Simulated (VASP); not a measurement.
# Sr3SbP (Pm-3m) in VASP: notebook

Runs on Sr3SbP. Level: PBEsol. Tasks: single point.

Everything below comes from runs of VASP 6.6.1. Logs are shortened: lines on timing, memory, paths and dates and some standing lists are left out, and cuts for length are marked.

## 1. Starting point

It takes space group Pm-3m (No. 221, cubic). Conventional cell: a = 5.778 Å, b = 5.778 Å, c = 5.778 Å, α = 90.00°, β = 90.00°, γ = 90.00°. Sr (site symmetry 4/mmm) is surrounded by 2 P at 2.89 Å. Sb (site symmetry m-3m) has 12 Sr at 4.09 Å as nearest neighbours. P (site symmetry m-3m) is surrounded by 6 Sr at 2.89 Å.

The cell comes from a database or a generator and needn't be the stable form of this composition.

## 2. Single point, PBEsol

The input, INCAR:

```
ALGO     = Normal         # electronic algorithm
EDIFF    = 1E-6           # SCF threshold, eV
ENCUT    = 520            # plane-wave cutoff, eV
GGA      = PS             # functional
ISIF     = 2              # what is computed and relaxed
ISMEAR   = 0              # smearing method
LASPH    = T              # aspherical terms in the spheres
LCHARG   = T              # write CHGCAR
LELF     = T              # ELF
LREAL    = F              # projectors in reciprocal space
LVHAR    = T            
LWAVE    = F              # write WAVECAR
NBANDS   = 28             # bands
NELM     = 100            # most SCF steps
PREC     = Accurate       # precision mode
SIGMA    = 0.01           # smearing width, eV
```

The input, KPOINTS:

```
k-points
0
Gamma
  3 3 3
```

The input, POSCAR:

```
Sr3SbP
1.0
    5.7780143529      0.0000000000      0.0000000000
    0.0000000000      5.7780143529      0.0000000000
    0.0000000000      0.0000000000      5.7780143529
Sr Sb P
3 1 1
Direct
    0.0000000000      0.5000000000      0.5000000000
    0.5000000000      0.0000000000      0.5000000000
    0.5000000000      0.5000000000      0.0000000000
    0.0000000000      0.0000000000      0.0000000000
    0.5000000000      0.5000000000      0.5000000000
```

Potentials or basis: VASP PAW PBE potentials, release 64 (Sr_sv, Sb, P).

Run with:

```bash
> cat potpaw_PBE.64/Sr_sv/POTCAR potpaw_PBE.64/Sb/POTCAR potpaw_PBE.64/P/POTCAR > POTCAR
> mpirun -np 1 vasp_std > vasp.out
```

OUTCAR:

```text
EDIFF = 1E-6
   ENCUT = 520
   GGA = PS
   ISIF = 2
   ISMEAR = 0
   LASPH = T
   LREAL = F
   NELM = 100
   PREC = Accurate

 ion  position               nearest neighbor table
   1  0.000  0.500  0.500-   5 2.89   5 2.89   4 4.09   2 4.09   3 4.09   4 4.09   2 4.09   4 4.09
                             4 4.09   2 4.09   3 4.09   3 4.09   3 4.09   2 4.09
   2  0.500  0.000  0.500-   5 2.89   5 2.89   4 4.09   1 4.09   3 4.09   4 4.09   1 4.09   3 4.09
                             3 4.09   3 4.09   1 4.09   4 4.09   4 4.09   1 4.09
   3  0.500  0.500  0.000-   5 2.89   5 2.89   4 4.09   1 4.09   1 4.09   2 4.09   2 4.09   2 4.09
                             4 4.09   2 4.09   1 4.09   4 4.09   1 4.09   4 4.09
   4  0.000  0.000  0.000-   1 4.09   2 4.09   3 4.09   1 4.09   2 4.09   1 4.09   3 4.09   1 4.09
                             2 4.09   3 4.09   2 4.09   3 4.09
   5  0.500  0.500  0.500-   1 2.89   2 2.89   3 2.89   3 2.89   2 2.89   1 2.89

  LATTYP: Found a simple cubic cell.
 ALAT       =     5.7780143529

  Lattice vectors:

 A1 = (   5.7780143529,   0.0000000000,   0.0000000000)
 A2 = (   0.0000000000,   5.7780143529,   0.0000000000)
 A3 = (   0.0000000000,   0.0000000000,   5.7780143529)

Analysis of symmetry for initial positions (statically):
=====================================================================
 Subroutine PRICEL returns:
 Original cell was already a primitive cell.

 Routine SETGRP: Setting up the symmetry group for a
 simple cubic supercell.

 Subroutine GETGRP returns: Found 48 space group operations
 (whereof 48 operations were pure point group operations)
 out of a pool of 48 trial point group operations.

The static configuration has the point symmetry O_h .

Analysis of symmetry for dynamics (positions and initial velocities):
=====================================================================
 Subroutine PRICEL returns:
 Original cell was already a primitive cell.

 Routine SETGRP: Setting up the symmetry group for a
 simple cubic supercell.

 Subroutine GETGRP returns: Found 48 space group operations
 (whereof 48 operations were pure point group operations)
 out of a pool of 48 trial point group operations.

The dynamic configuration has the point symmetry O_h .

 Subroutine INISYM returns: Found 48 space group operations
 (whereof 48 operations are pure point group operations),
 and found     1 'primitive' translations

----------------------------------------------------------------------------------------

                                     Primitive cell

  volume of cell :     192.9016

  direct lattice vectors                    reciprocal lattice vectors
     5.778014353  0.000000000  0.000000000     0.173069837  0.000000000  0.000000000
     0.000000000  5.778014353  0.000000000     0.000000000  0.173069837  0.000000000
     0.000000000  0.000000000  5.778014353     0.000000000  0.000000000  0.173069837

  length of vectors
     5.778014353  5.778014353  5.778014353     0.173069837  0.173069837  0.173069837

  position of ions in fractional coordinates (direct lattice)
     0.000000000  0.500000000  0.500000000
     0.500000000  0.000000000  0.500000000
     0.500000000  0.500000000  0.000000000
     0.000000000  0.000000000  0.000000000
     0.500000000  0.500000000  0.500000000

  ion indices of the primitive-cell ions
   primitive index   ion index
                 1           1
                 2           2
                 3           3
                 4           4
                 5           5

----------------------------------------------------------------------------------------

 KPOINTS: k-points

Automatic generation of k-mesh.
 Grid dimensions read from file:
 generate k-points for:    3    3    3

 Generating k-lattice:

  Cartesian coordinates                     Fractional coordinates (reciprocal lattice)
     0.057689946  0.000000000  0.000000000     0.333333333  0.000000000  0.000000000
     0.000000000  0.057689946  0.000000000     0.000000000  0.333333333  0.000000000
     0.000000000  0.000000000  0.057689946     0.000000000  0.000000000  0.333333333

  Length of vectors
     0.057689946  0.057689946  0.057689946

  Shift w.r.t. Gamma in fractional coordinates (k-lattice)
     0.000000000  0.000000000  0.000000000

 Subroutine IBZKPT returns following result:
 ===========================================

 Found      4 irreducible k-points:

 Following reciprocal coordinates:
            Coordinates               Weight
  0.000000  0.000000  0.000000      1.000000
  0.333333  0.000000  0.000000      6.000000
  0.333333  0.333333  0.000000     12.000000
  0.333333  0.333333  0.333333      8.000000
   k-points           NKPTS =      4   k-points in BZ     NKDIM =      4   number of bands    NBANDS=     28
   number of dos      NEDOS =    301   number of ions     NIONS =      5
   total plane-waves  NPLWV = 110592
   dimension x,y,z NGX =    48 NGY =   48 NGZ =   48
   dimension x,y,z NGXF=    96 NGYF=   96 NGZF=   96
   ions per type =               3   1   1
   NGX,Y,Z   is equivalent  to a cutoff of  13.81, 13.81, 13.81 a.u.
   NGXF,Y,Z  is equivalent  to a cutoff of  27.62, 27.62, 27.62 a.u.
 SYSTEM =  unknown system
   PREC   = accura    normal or accurate (medium, high low for compatibility)
   ISTART =      0    job   : 0-new  1-cont  2-samecut
   ICHARG =      2    charge: 1-file 2-atom 10-const
   ISPIN  =      1    spin polarized calculation?
   LNONCOLLINEAR =      F non collinear calculations
   LSORBIT =      F    spin-orbit coupling
   LASPH  =      T    aspherical Exc in radial PAW
   ENCUT  =  520.0 eV  38.22 Ry    6.18 a.u.  10.74 10.74 10.74*2*pi/ulx,y,z
   NELM   =    100;   NELMIN=  2; NELMDL= -5     # of ELM steps
   EDIFF  = 0.1E-05   stopping-criterion for ELM
   LREAL  =      F    real-space projection
   EDIFFG = 0.1E-04   stopping-criterion for IOM
   NSW    =      0    number of steps for IOM
   IBRION =     -1    ionic relax: 0-MD 1-quasi-New 2-CG
   NFREE  =      0    steps in history (QN), initial steepest desc. (CG)
   ISIF   =      2    stress and relaxation
   ISYM   =      2    0-nonsym 1-usesym 2-fastsym
   POTIM  = 0.5000    time-step for ionic-motion
   TEBEG  =    0.0;   TEEND  =   0.0 temperature during run
   PSTRESS=    0.0 pullay stress
   NELECT =      40.0000    total number of electrons
   NUPDOWN=      -1.0000    fix difference up-down
   EMIN   =  10.00;   EMAX   =-10.00  energy-range for DOS
   EFERMI =   0.00;   METHOD = LEGACY
   ISMEAR =     0;   SIGMA  =   0.01  broadening in eV -4-tet -1-fermi 0-gaus
   EFERMI_NEDOS =   21; number of points for ismear=-14 and -15
   IALGO  =     38    algorithm
   IMIX   =      4    mixing-type and parameters
     AMIX     =   0.40;   BMIX     =  1.00
     AMIX_MAG =   1.60;   BMIX_MAG =  1.00
  volume/ion in A,a.u.               =      38.58       260.35
  Fermi-wavevector in a.u.,A,eV,Ry     =   0.968983  1.831113 12.774895  0.938928
  Thomas-Fermi vector in A             =   2.098998
   LORBIT       =      0    0 simple, 1 ext, 2 COOP (PROOUT), +10 PAW based schemes
   GGA     = PS    functional components
   LHFCALC =     F    Hartree Fock is set to
   AEXX    =    0.0000 exact exchange contribution
   IVDW    =     0    specifies the selected vdW correction
   LEPSILON=     F    determine dielectric tensor
   LRPA    =     F    only Hartree local field effects (RPA)
 non-spin polarized calculation
 Gauss-broadening in eV      SIGMA  =   0.01
  energy-cutoff  :      520.00
  volume of cell :      192.90
 maximum number of plane-waves:      5205
 NGX is ok and might be reduce to    48
   NGX = 21   NGY = 21   NGZ = 21

 number of electron      40.0000000 magnetization

 Free energy of the ion-electron system (eV)
  ---------------------------------------------------
  ext. energy  EPLUGINS =         0.00000000
  ---------------------------------------------------
  free energy    TOTEN  =       -20.30588973 eV

  energy without entropy =      -20.30588973  energy(sigma->0) =      -20.30588973

 E-fermi :   2.5121     XC(G=0):  -8.2274

 val. band max:        2.3898024790   @ k =   0.0000   0.0000   0.0000
 cond. band min:       2.5822125703   @ k =   0.0000   0.0000   0.0000
 fundamental gap:      0.1924100913
 Fermi energy:         2.5120597872

 k-point     1 :       0.0000    0.0000    0.0000
  band No.  band energies     occupation
      1     -33.1798      2.00000
      2     -33.1513      2.00000
      3     -33.1513      2.00000
      4     -15.3405      2.00000
      5     -15.3405      2.00000
      6     -15.3405      2.00000
      7     -15.2287      2.00000
      8     -15.2287      2.00000
      9     -15.2287      2.00000
     10     -15.0853      2.00000
     11     -15.0853      2.00000
     12     -15.0853      2.00000
     13      -7.0115      2.00000
     14      -5.4384      2.00000
     15       1.2193      2.00000
     16       1.2193      2.00000
     17       1.2193      2.00000
     18       2.3898      2.00000
     19       2.3898      2.00000
     20       2.3898      2.00000
     21       2.5822      0.00000
     22       3.0655      0.00000
     23       3.0655      0.00000
     24       3.4589      0.00000
     25       3.4589      0.00000
     26       3.4589      0.00000
     27       6.2752      0.00000
     28       6.2769      0.00000

 k-point     2 :       0.3333    0.0000    0.0000
  band No.  band energies     occupation
      1     -33.1737      2.00000
      2     -33.1572      2.00000
      3     -33.1513      2.00000
      4     -15.3111      2.00000
      5     -15.3111      2.00000
      6     -15.3003      2.00000
      7     -15.2398      2.00000
      8     -15.2398      2.00000
      9     -15.2312      2.00000
     10     -15.1577      2.00000
     11     -15.1044      2.00000
     12     -15.1044      2.00000
     13      -6.7383      2.00000
     14      -5.3787      2.00000
     15       0.2707      2.00000
     16       0.6936      2.00000
     17       1.2162      2.00000
     18       1.2162      2.00000
     19       1.7702      2.00000
     20       1.7702      2.00000
     21       3.5329      0.00000
     22       3.6711      0.00000
     23       3.6775      0.00000
     24       4.6917      0.00000
     25       4.6917      0.00000
     26       4.8467      0.00000
     27       5.6565      0.00000
     28       6.4521      0.00000

 k-point     3 :       0.3333    0.3333    0.0000
  band No.  band energies     occupation
      1     -33.1687      2.00000
      2     -33.1582      2.00000
      3     -33.1551      2.00000
      4     -15.3433      2.00000
      5     -15.2986      2.00000
      6     -15.2803      2.00000
      7     -15.2621      2.00000
      8     -15.2426      2.00000
      9     -15.2286      2.00000
     10     -15.1821      2.00000
     11     -15.1330      2.00000
     12     -15.0559      2.00000
     13      -6.4706      2.00000
     14      -5.3326      2.00000
     15      -0.1081      2.00000
     16      -0.0004      2.00000
     17       1.0789      2.00000
     18       1.0943      2.00000
     19       1.4589      2.00000
     20       1.6305      2.00000
     21       4.0706      0.00000
     22       4.0943      0.00000
     23       4.2967      0.00000
     24       4.5159      0.00000
     25       5.0214      0.00000
     26       5.2068      0.00000
     27       5.8401      0.00000
     28       6.0807      0.00000

 k-point     4 :       0.3333    0.3333    0.3333
  band No.  band energies     occupation
      1     -33.1653      2.00000
      2     -33.1582      2.00000
      3     -33.1582      2.00000
      4     -15.4190      2.00000
      5     -15.3161      2.00000
      6     -15.3161      2.00000
      7     -15.3149      2.00000
      8     -15.1891      2.00000
      9     -15.1891      2.00000
     10     -15.1769      2.00000
     11     -15.0615      2.00000
     12     -15.0615      2.00000
     13      -6.2042      2.00000
     14      -5.3143      2.00000
     15      -0.1144      2.00000
     16      -0.0629      2.00000
     17      -0.0629      2.00000
     18       1.2640      2.00000
     19       1.3317      2.00000
     20       1.3317      2.00000
     21       4.4320      0.00000
     22       4.4823      0.00000
     23       4.4823      0.00000
     24       4.6520      0.00000
     25       5.2124      0.00000
     26       5.2124      0.00000
     27       5.9201      0.00000
     28       6.0650      0.00000

------------------------ aborting loop because EDIFF is reached ----------------------------------------

  FORCE on cell =-STRESS in cart. coord.  units (eV):
  Direction    XX          YY          ZZ          XY          YZ          ZX
  --------------------------------------------------------------------------------------
  -------------------------------------------------------------------------------------
  Total       -2.0825374     -2.0825374     -2.0825374     -0.0000000     -0.0000000     -0.0000000
  in kB      -17.2968709    -17.2968709    -17.2968709     -0.0000000     -0.0000000     -0.0000000
  external PRESSURE =     -17.2968709 kB  Pullay stress =       0.0000000 kB

 VOLUME and BASIS-vectors are now :
 -----------------------------------------------------------------------------
  energy-cutoff  :      520.00
  volume of cell :      192.90
      direct lattice vectors                 reciprocal lattice vectors
     5.778014353  0.000000000  0.000000000     0.173069837  0.000000000  0.000000000
     0.000000000  5.778014353  0.000000000     0.000000000  0.173069837  0.000000000
     0.000000000  0.000000000  5.778014353     0.000000000  0.000000000  0.173069837

 POSITION                                       TOTAL-FORCE (eV/Angst)
 -----------------------------------------------------------------------------------
      0.00000      2.88901      2.88901         0.000000      0.000000      0.000000
      2.88901      0.00000      2.88901         0.000000      0.000000      0.000000
      2.88901      2.88901      0.00000         0.000000      0.000000      0.000000
      0.00000      0.00000      0.00000         0.000000      0.000000      0.000000
      2.88901      2.88901      2.88901         0.000000      0.000000      0.000000
 -----------------------------------------------------------------------------------
    total drift:                                0.000000      0.000000     -0.000000

  FREE ENERGIE OF THE ION-ELECTRON SYSTEM (eV)
  ---------------------------------------------------
  free  energy   TOTEN  =       -20.3058897304 eV

  energy  without entropy=      -20.3058897304  energy(sigma->0) =      -20.30588973
```

Wall time 31 s (1 thread of Intel Xeon 6975P-C (Granite Rapids), shared host); peak memory 0.31 GiB.

Results:

```
Free energy            : -20.3059 eV
Pressure               : -1.7 GPa
Band gap on the k mesh : 0.19 eV, direct
```

Levels at points of the mesh, in eV from the valence-band top:
```
           k point  band 16  band 17  band 18  band 19  band 20  band 21  band 22  band 23  band 24  band 25
(0.00, 0.00, 0.00)    -1.17    -1.17     0.00     0.00     0.00     0.19     0.68     0.68     1.07     1.07
```

Caveat: the PAW data sets were made with another functional, which shifts forces and pressure a little; spin-orbit coupling is left out, which moves the levels of the heavy elements.

## 3. Single point, PBEsol

This run uses another cell than the first one, of 39.34 Å³/atom, 1.020 times its volume.

The input, INCAR:

```
SYSTEM = Sr3SbP
PREC = Accurate
ENCUT = 520
EDIFF = 1E-7
ISMEAR = 0
SIGMA = 0.01
LREAL = .FALSE.
LASPH = .TRUE.
NELM = 80
ALGO = Normal
ISIF = 2
LWAVE = .FALSE.
LCHARG = .TRUE.
GGA = PS
LELF = .TRUE.
LVHAR = .TRUE.
NBANDS = 28
```

The input, KPOINTS:

```
Automatic mesh
0
G
  3 3 3
  0 0 0
```

Edit POSCAR of step 2 so:

```diff
@@ -2,5 +2,5 @@
 1.0
-    5.7780143529      0.0000000000      0.0000000000
-    0.0000000000      5.7780143529      0.0000000000
-    0.0000000000      0.0000000000      5.7780143529
+    5.8155349779      0.0000000000      0.0000000000
+    0.0000000000      5.8155349779      0.0000000000
+    0.0000000000      0.0000000000      5.8155349779
 Sr Sb P
```

Potentials or basis: VASP PAW PBE potentials, release 64 (Sr_sv, Sb, P).

Run with:

```bash
> cat potpaw_PBE.64/Sr_sv/POTCAR potpaw_PBE.64/Sb/POTCAR potpaw_PBE.64/P/POTCAR > POTCAR
> mpirun -np 1 vasp_std > vasp.out
```

Run time: 36 s. Hardware: 1 thread of Intel Xeon 6975P-C (Granite Rapids), shared host; peak memory 0.32 GiB.

It converged, with:

- Free energy: -20.2593 eV
- Pressure: -2.2 GPa
- Band gap on the k mesh: 0.15 eV, direct

Levels at points of the mesh, in eV from the valence-band top:
| k point | band 17 | band 18 | band 19 | band 20 | band 21 | band 22 | band 23 | band 24 |
| --- | --- | --- | --- | --- | --- | --- | --- | --- |
| (0.00, 0.00, 0.00) | -1.17 | 0.00 | 0.00 | 0.00 | 0.15 | 0.69 | 0.69 | 1.10 |

Caveat: the PAW data sets were made with another functional, which shifts forces and pressure a little; spin-orbit coupling is left out, which moves the levels of the heavy elements. A hybrid or GW would open this gap; PBEsol tends to underestimate it.

(Continued in part 2 of 2.)
